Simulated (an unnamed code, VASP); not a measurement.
## Cross-check of CaHCl between VASP and the unnamed code

Wanted: the spread between two codes on one cell, functional and k mesh. The cell is taken from a series of runs on this material, whose earlier steps may have relaxed, scaled, displaced or heated it; both programs get it as it stands.

Calculated with the unnamed code; plane waves, with VASP 6.6.1 beside it; HSE06.

### 1. Set-up

It takes space group P4/nmm (No. 129, tetragonal). Conventional cell: a = 3.851 Å, b = 3.851 Å, c = 8.461 Å, α = 90.00°, β = 90.00°, γ = 90.00°. Nearest to Ca lie 4 H at 2.34 Å and 4 Cl at 2.92 Å. Nearest to H lie 4 Ca at 2.34 Å. Nearest to Cl lie 4 Ca at 2.92 Å. Farther neighbours and most contacts between anions are not listed.

### 2. VASP: single point, HSE06

A single point takes one fixed geometry, so differences don't come from the geometry; what else differs is listed under the comparison.

Lines of VASP's logs that name or quote its potential files are left out.

The run reads the wave functions of an earlier VASP run, which isn't shown here.

The input, INCAR:

```
SYSTEM = CaHCl
PREC = Accurate
ENCUT = 400
EDIFF = 1E-06
NELM = 100
ISMEAR = 0
SIGMA = 0.01
LREAL = .FALSE.
ALGO = Normal
LHFCALC = .TRUE.
AEXX = 0.25
GGA = PE
HFSCREEN = 0.208
LASPH = .TRUE.
NBANDS = 24
PRECFOCK = Fast
LORBIT = 11
LWAVE = .FALSE.
LCHARG = .FALSE.
KPAR = 4
NCORE = 2
ISIF = 2
```

The input, POSCAR:

```
CaHCl
1.0
    3.8510000000      0.0000000000      0.0000000000
    0.0000000000      3.8510000000      0.0000000000
    0.0000000000      0.0000000000      8.4610000000
Ca H Cl
2 2 2
Direct
    0.0000000000      0.5000000000      0.0618679833
    0.5000000000      0.0000000000      0.7490290738
    0.0000000000      0.0000000000      0.9054485285
    0.5000000000      0.5000000000      0.9054485285
    0.0000000000      0.5000000000      0.6253301390
    0.5000000000      0.0000000000      0.1855669180
```

The input, KPOINTS:

```
Automatic mesh
0
Gamma
4 4 2
0 0 0
```

The projector-augmented-wave data sets are Ca_sv, H and Cl (PBE family, release 64).

The run is started by

```bash
> mpirun -np 8 vasp_std
```

Numbers of over 12 decimals in the logs are rounded to 6 here.

Log:

```text
[banner, memory and clock lines left out]
running    8 mpi-ranks, on    1 nodes
 distrk:  each k-point on    2 cores,    4 groups
 distr:  one band on    2 cores,    1 groups

 POSCAR found type information on POSCAR CaH Cl
 POSCAR found :  3 types and       6 ions
 LDA part: xc-table for (Slater+PW92), standard interpolation
 found WAVECAR, reading the header
 POSCAR, INCAR and KPOINTS ok, starting setup
 FFT: planning ... GRIDC
 FFT: planning ... GRID_SOFT
 FFT: planning ... GRID
 reading WAVECAR
 the WAVECAR file was read successfully
 initial charge from wavefunction
 entering main loop
       N       E                     dE             d eps       ncg     rms          rms(c)
DAV:   1    -0.261771222757E+02   -0.26177E+02   -0.75935E-01   704   0.478E+00    0.815E-01
DAV:   2    -0.261849054111E+02   -0.77831E-02   -0.38397E-02   800   0.123E+00    0.446E-01
DAV:   3    -0.261815198009E+02    0.33856E-02   -0.37552E-03   736   0.471E-01    0.274E-01
DAV:   4    -0.261806412868E+02    0.87851E-03   -0.20464E-03   848   0.264E-01    0.175E-01
DAV:   5    -0.261804645397E+02    0.17675E-03   -0.60913E-04  1040   0.111E-01    0.106E-01
DAV:   6    -0.261804056382E+02    0.58901E-04   -0.90467E-05   944   0.452E-02    0.585E-02
DAV:   7    -0.261803834530E+02    0.22185E-04   -0.21794E-05   752   0.241E-02    0.325E-02
DAV:   8    -0.261803755715E+02    0.78814E-05   -0.56883E-06   672   0.156E-02    0.183E-02
DAV:   9    -0.261803728921E+02    0.26795E-05   -0.19459E-06   512   0.102E-02    0.107E-02
DAV:  10    -0.261803721345E+02    0.75759E-06   -0.13706E-06   520   0.703E-03
   1 F= -.26180372E+02 E0= -.26180372E+02  d E =-.108906E-38
```

Hardware: 8 MPI ranks of AMD EPYC 7R43 (Zen 3), shared host.

From OUTCAR (step 2):

```text
ion  position               nearest neighbor table
   1  0.000  0.500  0.062-   6 2.92   6 2.92   6 2.92   6 2.92
   2  0.500  0.000  0.749-   5 2.92   5 2.92   5 2.92   5 2.92
   3  0.000  0.000  0.905-
   4  0.500  0.500  0.905-
   5  0.000  0.500  0.625-   2 2.92   2 2.92   2 2.92   2 2.92
   6  0.500  0.000  0.186-   1 2.92   1 2.92   1 2.92   1 2.92

  LATTYP: Found a simple tetragonal cell.
 ALAT       =     3.8510000000
 C/A-ratio  =     2.1970916645

 Subroutine GETGRP returns: Found 16 space group operations
 (whereof  4 operations were pure point group operations)

The static configuration has the point symmetry C_2v.
 The point group associated with its full space group is D_4h.

 Found     12 irreducible k-points:

   k-points           NKPTS =     12   k-points in BZ     NKDIM =     32   number of bands    NBANDS=     24

   dimension x,y,z NGX =    28 NGY =   28 NGZ =   56
   dimension x,y,z NGXF=    56 NGYF=   56 NGZF=  112

   ENCUT  =  400.0 eV  29.40 Ry    5.42 a.u.   6.28  6.28 13.80*2*pi/ulx,y,z

   NELECT =      36.0000    total number of electrons

 k-points in reciprocal lattice and weights: Automatic mesh
   0.00000000  0.00000000  0.00000000       0.031
   0.25000000  0.00000000  0.00000000       0.125
   0.50000000  0.00000000  0.00000000       0.062
   0.25000000  0.25000000  0.00000000       0.125
   0.50000000  0.25000000  0.00000000       0.125
   0.50000000  0.50000000  0.00000000       0.031
   0.00000000  0.00000000  0.50000000       0.031
   0.25000000  0.00000000  0.50000000       0.125
   0.50000000  0.00000000  0.50000000       0.062
   0.25000000  0.25000000  0.50000000       0.125
   0.50000000  0.25000000  0.50000000       0.125
   0.50000000  0.50000000  0.50000000       0.031

  exchange ACFDT corr.  =         0.00000000  see jH, gK, PRB 81, 115126

 average (electrostatic) potential at core
       1 -42.7277       2 -42.7275       3 -28.5324       4 -28.5324       5 -90.0970
       6 -90.0971

 E-fermi :  -0.1663

 k-point     1 :       0.0000    0.0000    0.0000
  band No.  band energies     occupation
    ...
     14      -2.4771      2.00000
     15      -2.4355      2.00000
     16      -2.4355      2.00000
     17      -1.4613      2.00000
     18      -0.2582      2.00000
     19       4.9450      0.00000
     20       5.7756      0.00000
     21       5.9718      0.00000
     22       6.4186      0.00000
     23       6.4186      0.00000
    ...

 k-point     2 :       0.2500    0.0000    0.0000
  band No.  band energies     occupation
    ...
     14      -2.6796      2.00000
     15      -2.5191      2.00000
     16      -2.4944      2.00000
     17      -1.1266      2.00000
     18      -0.4660      2.00000
     19       5.4740      0.00000
     20       5.7182      0.00000
     21       6.2148      0.00000
     22       6.3192      0.00000
     23       6.4309      0.00000
    ...

 k-point     3 :       0.5000    0.0000    0.0000
  band No.  band energies     occupation
    ...
     14      -2.9848      2.00000
     15      -2.5590      2.00000
     16      -2.5589      2.00000
     17      -0.8853      2.00000
     18      -0.8853      2.00000
     19       5.6771      0.00000
     20       5.6772      0.00000
     21       6.7224      0.00000
     22       6.7225      0.00000
     23       6.7788      0.00000
    ...

  Total       -2.1007281     -2.1007281      0.1681869     -0.0000000     -0.0000000      0.0000000
  in kB      -26.8232688    -26.8232688      2.1475043     -0.0000000     -0.0000000      0.0000000
  external PRESSURE =     -17.1663444 kB  Pullay stress =       0.0000000 kB

  energy-cutoff  :      400.00
  volume of cell :      125.48
      direct lattice vectors                 reciprocal lattice vectors
     3.851000000  0.000000000  0.000000000     0.259672812  0.000000000  0.000000000
     0.000000000  3.851000000  0.000000000     0.000000000  0.259672812  0.000000000
     0.000000000  0.000000000  8.461000000     0.000000000  0.000000000  0.118189339

 POSITION                                       TOTAL-FORCE (eV/Angst)
 -----------------------------------------------------------------------------------
      0.00000      1.92550      0.52347         0.000000     -0.000000     -0.364064
      1.92550      0.00000      6.33753         0.000000      0.000000      0.364064
      0.00000      0.00000      7.66100         0.000000     -0.000000      0.000000
      1.92550      1.92550      7.66100         0.000000     -0.000000      0.000000
      0.00000      1.92550      5.29092        -0.000000     -0.000000     -0.342020
      1.92550      0.00000      1.57008         0.000000      0.000000      0.342020
 -----------------------------------------------------------------------------------
    total drift:                               -0.000000      0.000000     -0.000202

  FREE ENERGIE OF THE ION-ELECTRON SYSTEM (eV)
  ---------------------------------------------------
  free  energy   TOTEN  =       -26.1803721345 eV

  energy  without entropy=      -26.1803721345  energy(sigma->0) =      -26.18037213

 total charge
# of ion       s       p       d       tot
------------------------------------------
    1        2.020   5.853   0.187   8.060
    2        2.020   5.853   0.187   8.060
    3        0.554   0.001   0.000   0.555
    4        0.554   0.001   0.000   0.555
    5        1.584   3.584   0.000   5.168
    6        1.584   3.584   0.000   5.168
--------------------------------------------------
tot          8.318  18.875   0.375  27.568

[... 3 further parts left out ...]
```

The run ends at a pressure of -1.72 GPa, with forces up to 0.36 eV/Å.

### 3. The unnamed code: single point, HSE06

The unnamed code runs on its default PAW (the set named soft_2) files.

The same cell, functional and mesh now go to the unnamed code.

The input, input.yaml:

```yaml
crystal:
  lattice:
    - [3.851, 0.0, 0.0]
    - [0.0, 3.851, 0.0]
    - [0.0, 0.0, 8.461]
  atoms:
    - { symbol: Ca, position: [1.0, 0.5, 0.0618679833] }
    - { symbol: Ca, position: [0.5, 1.0, 0.7490290738] }
    - { symbol: H, position: [0.0, 0.0, 0.9054485285] }
    - { symbol: H, position: [0.5, 0.5, 0.9054485285] }
    - { symbol: Cl, position: [0.0, 0.5, 0.625330139] }
    - { symbol: Cl, position: [0.5, 0.0, 0.185566918] }
kpoints:
  mp_grid: { grid: [4, 4, 2] }
hamiltonian:
  xc: hse06
scf:
  occupations: { method: fixed }
  n_extra_bands: 6
  lower_state_search: "off"
  convergence: { dr2_threshold: 1.0e-09 }
output:
  eigenvalues: true
basis:
  ecutwfc: 650
```

The run is started by

```bash
> dft run input.yaml --threads 24 --pin off --max-ram 44236MiB --backend cpu --events-out ev --progress --plain --runs-dir out
```

Log:

```text
scf.n_extra_bands = 6 over 18 filled bands (N_el = 36.0): the run solves 24 bands
Engine: dft, x86_64-unknown-linux-gnu
Pseudopotentials: kind: paw
Pseudopotential: Ca, paw, valence charge 10, recommended cutoff 420 eV (normal), Ca.paw
Pseudopotential: H, paw, valence charge 1, recommended cutoff 420 eV (normal), H.paw
Pseudopotential: Cl, paw, valence charge 7, recommended cutoff 420 eV (normal), Cl.paw
Functional definition: HSE06
  parameter a = 0.25
  parameter omega = 0.11/bohr
  exchange = pbe_x - a*pbe_x_sr(omega) + a*exact_x_sr(omega)
  correlation = pbe_c
davidson cushion auto → on  (no smearing: the cushion is to keep the highest requested band from converging to the state above it; pin scf.eigensolver.cushion to override)
Crystal: 6 atoms, lattice volume = 125.478 Å³
Basis set: ecut = 650 eV, 4695 PW (Γ)
Bands: 24, of which v1, the nominal top of the filled ones, is band 18 counted from 1 (17 counted from 0)
Symmetry: 16 space group operations
Space group: P4/nmm (ITA 129), of the structure as read, at distance tolerance 5.0e-5 Å
k-points: 12 of 32
Non-local potential: Ca, projectors of the file, l = 0: 3, l = 1: 2, l = 2: 2
Non-local potential: H, projectors of the file, l = 0: 2, l = 1: 1
Non-local potential: Cl, projectors of the file, l = 0: 2, l = 1: 2, l = 2: 2
PAW form: soft (Blöchl's): semilocal exchange-correlation on the pseudo side does not see the compensation charge
PAW frozen core: Ca, regenerated for the run's functional, and the local potential with it (the file was generated under x = pbe(κ = 0.804, μ = 0.219515), c = pbe(β = 0.066725))
PAW frozen core: Cl, regenerated for the run's functional, and the local potential with it (the file was generated under x = pbe(κ = 0.804, μ = 0.219515), c = pbe(β = 0.066725))
PAW one-centre angular grid: Ca, 110 points (default); XC on 64 Gauss nodes
PAW one-centre angular grid: H, 110 points (default); XC on 64 Gauss nodes
PAW one-centre angular grid: Cl, 110 points (default); XC on 64 Gauss nodes
Initial density: superposition of atomic densities (neutral atoms: chi_scale 0, normalization atom), corrected by the library's trained network
Initial wavefunctions: pseudopotential atomic-orbital guess
Functional: x = pbe(κ = 0.804, μ = 0.219515), c = pbe(β = 0.066725), warm-up for x = pbe(κ = 0.804, μ = 0.219515) + 0.25 (exact − pbe) at short range (hse, ω = 0.207870 Å⁻¹), c = pbe(β = 0.066725); HSE06 as pw.x's `hse` composes it (authors' and Libxc's form: `xc: wpbeh`)
SCF iter   1: F=—  HF=-5833.385686 eV  |F-HF|=—  |Δ(HF+E_count)|=         —  Δρ=1.08e-3  dr2=1.17e-3  ethr=1.77e-3  ⟨swp⟩=11.6  Hψ=1646  notcnv=0
preconditioner: auto → none  [insulator: Δε(μ)=3.949 eV  Ē_g=15.716 eV  n_scr=24 (ndim 8)  ℏωp=18.8 eV  f_vac=0.148]
SCF iter   2: F=—  HF=-5833.387525 eV  |F-HF|=—  |Δ(HF+E_count)|=   1.84e-3  Δρ=5.01e-4  dr2=1.77e-4  ethr=3.25e-6  ⟨swp⟩=7.5  Hψ=1206  notcnv=0  defer=11
SCF iter   3: F=-5833.387869 eV  HF=-5833.387786 eV  |F-HF|=8.31e-5  |Δ(HF+E_count)|=   2.62e-4  Δρ=2.55e-4  dr2=4.74e-5  ethr=4.92e-7  ⟨swp⟩=4.8  Hψ=869  notcnv=0  defer=8
SCF 1 stopped early in 3 iterations: F = -5833.387869 eV  dr2 = 4.74e-5
  greatest PAW one-centre occupation: 0.995 electrons in one spin orbital (limit 2), on the Ca atom at site 1 (counted from 0), in its partial waves of l = 0
Initial density: handed on by an earlier stage of this run
Initial wavefunctions: those handed on with the density
Functional: x = pbe(κ = 0.804, μ = 0.219515) + 0.25 (exact − pbe) at short range (hse, ω = 0.207870 Å⁻¹), c = pbe(β = 0.066725); HSE06 as pw.x's `hse` composes it (authors' and Libxc's form: `xc: wpbeh`)
Exchange kernel: α = 0.2500, screened, ω = 0.2079 Å⁻¹, Wigner–Seitz truncation, v(0) = 1033.6654 eV·Å³, q-mesh 4×4×2, nearest image of the exchange supercell L = 15.40 Å, pair-density grid 36×36×72, without the augmentation charges, whose exchange is taken in its separable form by FFT convolution over the k-point mesh (the finest that the files' search goes to), smooth part of the exact exchange by density-matrix convolution
Frozen-core exchange: fock
SCF iter   1: F=—  HF=-5836.720450 eV  |F-HF|=—  |Δ(HF+E_count)|=         —  Δρ=3.38e-3  dr2=2.25e-2  ethr=1.32e-6  ⟨swp⟩=10.0  Hψ=1809  notcnv=0
preconditioner: auto → none  [insulator: Δε(μ)=5.156 eV  Ē_g=11.859 eV  n_scr=24 (ndim 8)  ℏωp=14.8 eV  f_vac=0.148]
SCF iter   2: F=—  HF=-5836.710913 eV  |F-HF|=—  |Δ(HF+E_count)|=   9.54e-3  Δρ=1.47e-3  dr2=2.73e-3  ethr=1.32e-6  ⟨swp⟩=6.0  Hψ=1216  notcnv=0
SCF iter   3: F=—  HF=-5836.722149 eV  |F-HF|=—  |Δ(HF+E_count)|=   1.12e-2  Δρ=7.60e-4  dr2=1.01e-3  ethr=1.32e-6  ⟨swp⟩=5.6  Hψ=1162  notcnv=0
iter 4 solved again at ethr=8.25e-8 eV; its pass at ethr=1.32e-6 eV (dr2=2.97e-5 eV) is discarded
SCF iter   4: F=—  HF=-5836.721740 eV  |F-HF|=—  |Δ(HF+E_count)|=   4.08e-4  Δρ=1.80e-4  dr2=4.86e-5  ethr=8.25e-8  ⟨swp⟩=2.9  Hψ=1544  notcnv=0
SCF iter   5: F=—  HF=-5836.722004 eV  |F-HF|=—  |Δ(HF+E_count)|=   2.63e-4  Δρ=9.63e-5  dr2=1.72e-5  ethr=8.25e-8  ⟨swp⟩=5.8  Hψ=1056  notcnv=0
SCF iter   6: F=-5836.721996 eV  HF=-5836.721997 eV  |F-HF|=3.75e-7  |Δ(HF+E_count)|=   7.01e-6  Δρ=1.65e-5  dr2=8.03e-7  ethr=4.68e-8  ⟨swp⟩=4.0  Hψ=853  notcnv=0
SCF 2 stopped early in 6 iterations: F = -5836.721996 eV  dr2 = 8.03e-7
  greatest PAW one-centre occupation: 0.996 electrons in one spin orbital (limit 2), on the Ca atom at site 1 (counted from 0), in its partial waves of l = 0
hybrid outer 1: dexx = +1.391e-2 eV, tail = 1.12e-5 eV
Exchange kernel: α = 0.2500, screened, ω = 0.2079 Å⁻¹, Wigner–Seitz truncation, v(0) = 1033.6654 eV·Å³, q-mesh 4×4×2, nearest image of the exchange supercell L = 15.40 Å, pair-density grid 36×36×72, without the augmentation charges, whose exchange is taken in its separable form by FFT convolution over the k-point mesh (the finest that the files' search goes to), smooth part of the exact exchange by density-matrix convolution
Frozen-core exchange: fock
SCF iter   1: F=—  HF=-5836.721979 eV  |F-HF|=—  |Δ(HF+E_count)|=         —  Δρ=2.91e-5  dr2=7.49e-7  ethr=1.55e-7  ⟨swp⟩=5.7  Hψ=858  notcnv=0
preconditioner: auto → none  [insulator: Δε(μ)=5.160 eV  Ē_g=11.733 eV  n_scr=24 (ndim 8)  ℏωp=14.8 eV  f_vac=0.152]
iter 2 solved again at ethr=1.25e-10 eV; its pass at ethr=1.92e-9 eV (dr2=4.49e-8 eV) is discarded
SCF iter   2: F=—  HF=-5836.721979 eV  |F-HF|=—  |Δ(HF+E_count)|=   2.72e-7  Δρ=1.30e-5  dr2=6.85e-8  ethr=1.25e-10  ⟨swp⟩=3.4  Hψ=1527  notcnv=0  defer=1
SCF iter   3: F=—  HF=-5836.721979 eV  |F-HF|=—  |Δ(HF+E_count)|=   2.68e-7  Δρ=5.17e-6  dr2=2.91e-8  ethr=1.24e-10  ⟨swp⟩=7.1  Hψ=1010  notcnv=0  defer=17
SCF iter   4: F=-5836.721979 eV  HF=-5836.721979 eV  |F-HF|=3.47e-10  |Δ(HF+E_count)|=   1.16e-8  Δρ=5.52e-7  dr2=9.90e-10  ethr=7.87e-11  ⟨swp⟩=4.2  Hψ=832  notcnv=0
SCF 3 converged in 4 iterations: F = -5836.721979 eV  dr2 = 9.90e-10
hybrid outer 2: dexx = +3.813e-7 eV, tail = 5.04e-9 eV, Δε = 1.05e-3 eV (about 2.30e-5 eV left of the loop's levels)
the search or the solves at the SCF's close seem to have found levels that the self-consistency loop had missed (the run counts 1). By its estimate they hold under 1e-12 electrons; where the run keeps them, the occupations were computed again with them
hybrid SCF converged: 2 outer / 10 inner (+3 warm-up), last move |dexx| = 3.81e-7 eV, tail = 5.04e-9 eV
Stability not checked: this state was not tested for a lower state beside it, because the functional holds exact exchange (a hybrid, or Hartree-Fock), whose exchange loop this test does not read (fock_operator; see scf.lower_state_search)
Free energy (F): -5836.721979 eV
Frozen-core exchange: fock
Harris-Foulkes:  -5836.721979 eV  (|F-HF|=3.47e-10)
Internal energy: -5836.721979 eV  (E = F + TS)
E sigma→0 (E₀):  -5836.721979 eV
Fermi energy:    2.250106 eV
--- Per-component energies (eV) ---
  E_band       = -446.651376
  E_kinetic    = 904.836046
  E_local      = -2507.293806  (includes V_loc(G=0)·N_el)
  E_nonlocal   = 185.032735
  E_hartree    = 884.316840
  E_xc         = -407.364054
  E_vxc        = -486.487721  (∫ρ·V_xc dr)
  E_exx        = -91.539465  (= α·E_x^exact, valence–valence)
  E_paw        = -3049.051894  (= ΣΔE_a)
  E_vpaw       = -128.293621  (= ΣTr[D̂ρ^β])
  E_aug_tail   = 0.000006  (compensation charges beyond the density's cutoff)
  E_ewald      = -1755.131637
  E_core_change = -0.526751  (= ΣΔE_core)
  E_smearing   = -0.000000  (= −TS)
  E_closure    = -0.000000  (closes the sum)
  Σ components = -5836.721979   (vs F -5836.721979, Δ=0.00e0)
--- Band table (eV; the first three rows and the last of 12) ---
  k-point 0: bands = [... 14 lower, 0.0736, 0.0736, 1.0495, 2.2490, 7.4468, 8.2923, 8.4829, 8.9148, ... 2 higher]
  k-point 1: bands = [... 14 lower, 0.0837, 0.0837, 1.4521, 2.2501, 7.4093, 7.4386, 8.9260, 8.9260, ... 2 higher]
  k-point 2: bands = [... 14 lower, -0.0095, 0.0153, 1.3824, 2.0396, 7.9795, 8.2198, 8.7107, 8.8202, ... 2 higher]
  k-point 11: bands = [... 14 lower, -0.1280, -0.1280, 1.1925, 1.1925, 8.3015, 8.3015, 9.6634, 9.6634, ... 2 higher]
```

Run time: 7.8 s. Hardware: 24 threads of Intel Xeon 6975P-C (Granite Rapids), shared host; peak memory 3.8 GiB.

### 4. Side by side

Known differences besides the potentials themselves: exact exchange at q = 0 is treated differently, which shows on coarse meshes; VASP keeps PBE cores, the unnamed code makes them for the functional; fixed occupations in the unnamed code, narrow Gaussian smearing in VASP; the cutoff is 650 eV in the unnamed code and 400 eV in VASP; VASP takes a coarser grid for exact exchange (PRECFOCK = Fast). Total energies have different zeros and are not compared.

Compared:

```tsv
quantity	unnamed code	VASP	difference
gap on the k mesh (eV)	5.159	5.164	-0.004
```

A gap on the mesh is an upper bound, since the band edges may lie between its points.

### 5. Summary of results

| Property | Result |
| --- | --- |
| difference in gap on the k mesh (single point, HSE06) | -0.0044 eV |

What this shows: The difference in gap on the k mesh is -0.0044 eV (single point, HSE06), within the 0.08 eV picked in this series as the mark of a large difference. How closely two codes agree says nothing of how well the functional describes the real material.

[Lines on the potential files, build, host, timing and source positions are cut from VASP's logs without a mark.]

[Logs are printed without paths, hosts, clocks, repeated set-up lines and the standing remarks that a program may print on its own settings, such as how far it seeks lower states.]

[Hosts, paths, dates, database ids (printed as entryN), source tags and the programs' standing remarks are cut or masked in the printed files.]

[VASP runs that did not converge can be left out without a line of their own.]
